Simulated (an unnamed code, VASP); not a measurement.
# Cross-check of BiTeI between VASP and the unnamed code, part 2 of 2

One calculation is typed for both programs; each brings its own data sets and cutoff. How far apart do they land? The cell is taken from a series of VASP runs on this material, whose earlier steps may have relaxed, scaled or displaced it; both programs get it as it stands.

VASP 6.6.1 and the unnamed code.

So far. Step 4 (Differences): The walks stopped with -0.01 GPa left in the unnamed code and 0.00 GPa in VASP; each walk ends within a tolerance, so the volume difference is uncertain by about these residues over the bulk modulus, most in soft cells.

## 5. The unnamed code: relaxation of cell and atoms, PBEsol with D4

Level of this step: the unnamed code beside VASP: Kohn-Sham DFT, plane waves, PBEsol with D4 (unnamed code).

The relaxed volume is the usual yardstick between codes: its relative difference is about their pressure difference at one cell divided by the bulk modulus. The cell compared in this pair holds 106.14 Å³, against 107.05 Å³ for the pair before.

The cell is taken from a series of VASP runs on this material, whose earlier steps may have relaxed, scaled or displaced it; both programs get it as it stands.

Contents of input.yaml:

```yaml
crystal:
  lattice:
    - [4.292202902, 0.0, 0.0]
    - [-2.146101451, 3.7171567514, 0.0]
    - [0.0, 0.0, 6.6524510222]
  atoms:
    - { symbol: Bi, position: [0.0, 0.0, 0.9206809219] }
    - { symbol: I, position: [0.3333333333, 0.6666666667, 0.2356738961] }
    - { symbol: Te, position: [0.6666666667, 0.3333333333, 0.662945172] }
hamiltonian:
  xc: pbesol
  pseudopotentials: { kind: paw }
  dispersion: d4
kpoints:
  mp_grid: { grid: [6, 6, 4] }
scf:
  occupations: { method: gaussian, width: 0.03 }
relax:
  f_tol: 0.01
  max_steps: 60
  cell: { stress_tol: 0.05 }
output:
  forces: true
  stress: true
  write_density: true
  write_potential: true
  elf: true
  volumetric_format: npy
```

Launch:

```bash
$ dft run input.yaml --threads 4 --pin off --max-ram 9216MiB --backend cpu --events-out ev --progress --plain --runs-dir out
```

Numbers of over 12 decimals in the logs are rounded to 6 here.

Log:

```text
[...]
Crystal: 3 atoms, lattice volume = 106.138 Å³
Basis set: ecut = 420 eV, 2057 PW (Γ), exchange–correlation on 60×60×90 points (8 copies of the dense FFT grid, shifted against one another)
Bands: 29, of which v1, the nominal top of the filled ones, is band 24 counted from 1 (23 counted from 0)
Symmetry: 6 space group operations
[...]
k-points: 24 of 144 (time reversal used)
[...]
--- Relaxed structure (3 steps of the walk, 3 accepted, 1 SCFs on fresh bases) ---
[...]
cell:  # Å, volume = 106.1960 Å³
    - [4.292994, 0, 2.2648431020304645e-19]
    - [-2.146497, 3.717841, -1.132421551014934e-19]
    - [3.510262248334295e-19, 0, 6.653608]
  atoms:
    - { symbol: Bi, position: [0, 0, 0.920598] }
    - { symbol: I, position: [0.333333, 0.666667, 0.235351] }
    - { symbol: Te, position: [0.666667, 0.333333, 0.663351] }
[key lines of the parts left out:]
SCF converged after 6 iterations
Free energy (F): -26577.604003 eV
Fermi energy:    8.610150 eV
P = ⅓ Tr σ = 0.0091 GPa (0.091 kbar)
```

Run time: 14 s. Hardware: 4 threads of Arm Neoverse N1, shared host; peak memory 0.45 GiB; 53 s of CPU time.

## 6. VASP: relaxation of cell and atoms, PBEsol with D4

The same cell, functional, mesh and smearing now go to VASP, with its own data sets and cutoff.

Contents of INCAR:

```
SYSTEM = BiTeI
PREC = Accurate
ENCUT = 450
EDIFF = 1E-06
NELM = 100
ISMEAR = 0
SIGMA = 0.03
LREAL = .FALSE.
ALGO = Normal
GGA = PS
IVDW = 13
NBANDS = 20
LORBIT = 11
LWAVE = .FALSE.
LCHARG = .FALSE.
KPAR = 2
IBRION = 2
NSW = 50
ISIF = 3
EDIFFG = -0.004
```

Contents of POSCAR:

```
BiTeI
1.0
    4.2922029020      0.0000000000      0.0000000000
   -2.1461014510      3.7171567514      0.0000000000
    0.0000000000      0.0000000000      6.6524510222
Bi I Te
1 1 1
Direct
    0.0000000000      0.0000000000      0.9206809219
    0.3333333333      0.6666666667      0.2356738961
    0.6666666667      0.3333333333      0.6629451720
```

Contents of KPOINTS:

```
Automatic mesh
0
Gamma
6 6 4
0 0 0
```

The projector-augmented-wave data sets are Bi_d, I and Te (PBE family, release 64).

Launch:

```bash
$ mpirun -np 2 vasp_std
```

Log:

```text
[banner, memory and clock lines left out]
running    2 mpi-ranks, on    1 nodes
[...]
|                                                                             |
|               ----> ADVICE to this user running VASP <----                  |
|                                                                             |
|     You enforced a specific xc type in the INCAR file but a different       |
|     [... a line on the potential file left out ...]
|     I HOPE YOU KNOW WHAT YOU ARE DOING!                                     |
|                                                                             |

 LDA part: xc-table for (Slater+PW92), standard interpolation
 POSCAR, INCAR and KPOINTS ok, starting setup
[...]
entering main loop
       N       E                     dE             d eps       ncg     rms          rms(c)
DAV:   1     0.206613647452E+03    0.20661E+03   -0.11011E+04   960   0.123E+03
DAV:   2     0.856719680965E+01   -0.19805E+03   -0.19085E+03  1088   0.301E+02
[...]
2 F= -.11374230E+02 E0= -.11374230E+02  d E =-.544708E-05
   3 F= -.11374041E+02 E0= -.11374041E+02  d E =0.183464E-03
   4 F= -.11374217E+02 E0= -.11374217E+02  d E =0.785649E-05
  29 F= -.11374236E+02 E0= -.11374236E+02  d E =0.112481E-07
  30 F= -.11374239E+02 E0= -.11374239E+02  d E =-.335483E-05
  31 F= -.11374240E+02 E0= -.11374240E+02  d E =-.375343E-05
  32 F= -.11374241E+02 E0= -.11374241E+02  d E =-.157341E-05
  33 F= -.11374179E+02 E0= -.11374179E+02  d E =0.606071E-04
  34 F= -.11374224E+02 E0= -.11374224E+02  d E =0.158387E-04
  35 F= -.11374238E+02 E0= -.11374238E+02  d E =0.177526E-05
  36 F= -.11374240E+02 E0= -.11374240E+02  d E =-.481391E-07
  37 F= -.11374244E+02 E0= -.11374244E+02  d E =-.434333E-05
  38 F= -.11374235E+02 E0= -.11374235E+02  d E =0.446577E-05
  39 F= -.11374241E+02 E0= -.11374241E+02  d E =-.160207E-05
  40 F= -.11374244E+02 E0= -.11374244E+02  d E =-.416987E-05
  41 F= -.11374245E+02 E0= -.11374245E+02  d E =-.489701E-05
  42 F= -.11374245E+02 E0= -.11374245E+02  d E =-.502668E-05
  43 F= -.11374246E+02 E0= -.11374246E+02  d E =-.115605E-05
 trial-energy change:   -0.000001  1 .order   -0.000004   -0.000006   -0.000002
 step:   0.8573(harm=  0.8573)  dis= 0.00003  next Energy=   -11.374250 (dE=-0.497E-05)
 reached required accuracy - stopping structural energy minimisation
```

Hardware: 2 MPI ranks of AMD EPYC 7R43 (Zen 3), shared host.

OUTCAR, selected parts (step 6):

```text
  Edisp (eV):   -0.78079

  Total       0.00538     0.00538     0.00835    -0.00000     0.00000     0.00000
  in kB       0.08109     0.08109     0.12585    -0.00000     0.00000     0.00000
  external pressure =        0.10 kB  Pullay stress =        0.00 kB

 POSITION                                       TOTAL-FORCE (eV/Angst)
 -----------------------------------------------------------------------------------
     -0.00000      0.00000      6.12927         0.000000     -0.000000     -0.000960
     -0.00000      2.47887      1.56742         0.000000     -0.000000     -0.002308
      2.14676      1.23943      4.41411        -0.000000      0.000000      0.003268
 -----------------------------------------------------------------------------------
    total drift:                               -0.000000      0.000000     -0.000771

  FREE ENERGIE OF THE ION-ELECTRON SYSTEM (eV)
  ---------------------------------------------------
  free  energy   TOTEN  =       -11.3742458479 eV

  energy  without entropy=      -11.3742458479  energy(sigma->0) =      -11.37424585

[... 2 parts as in an earlier step ...]

[... 2 further parts left out ...]
[key lines of the parts left out:]
E-fermi :   5.3384
```

## 7. Comparison

What differs besides the data sets and the points named for the pairs above, as far as they apply: the unnamed code makes its cores anew for this functional, VASP keeps those of its PBE data sets; VASP leaves aspherical gradient terms in its spheres out (LASPH is not set), the unnamed code keeps them. Total energies have different zeros and are not compared.

The two programs side by side:

```
                                         quantity  unnamed   VASP  difference
                                      volume (Å³)  106.20  106.27     -0.07 %
edge a after relaxation, in the typed setting (Å)   4.293   4.293     -0.01 %
edge c after relaxation, in the typed setting (Å)   6.654   6.657     -0.05 %
```

The walks stopped with 0.01 GPa left in the unnamed code and 0.01 GPa in VASP; each walk ends within a tolerance, so the volume difference is uncertain by about these residues over the bulk modulus, most in soft cells.

## 8. Outcome

```
difference in volume (relaxation of cell and atoms, LDA)            : -0.19 %
difference in volume (relaxation of cell and atoms, PBEsol with D4) : -0.074 %
```

In words: The difference in volume is -0.19 % (relaxation of cell and atoms, LDA), within the 1.2 % picked in this series as the mark of a large difference, as far as the stopping tolerances let one tell. How closely two codes agree says nothing of how well the functional describes the real material.

[Lines on the potential files, build, host, timing and source positions are cut from VASP's logs without a mark.]

[Logs are printed without paths, hosts, clocks, repeated set-up lines and the standing remarks that a program may print on its own settings, such as how far it seeks lower states.]

[Hosts, paths, dates, database ids (printed as entryN), source tags and the programs' standing remarks are cut or masked in the printed files.]
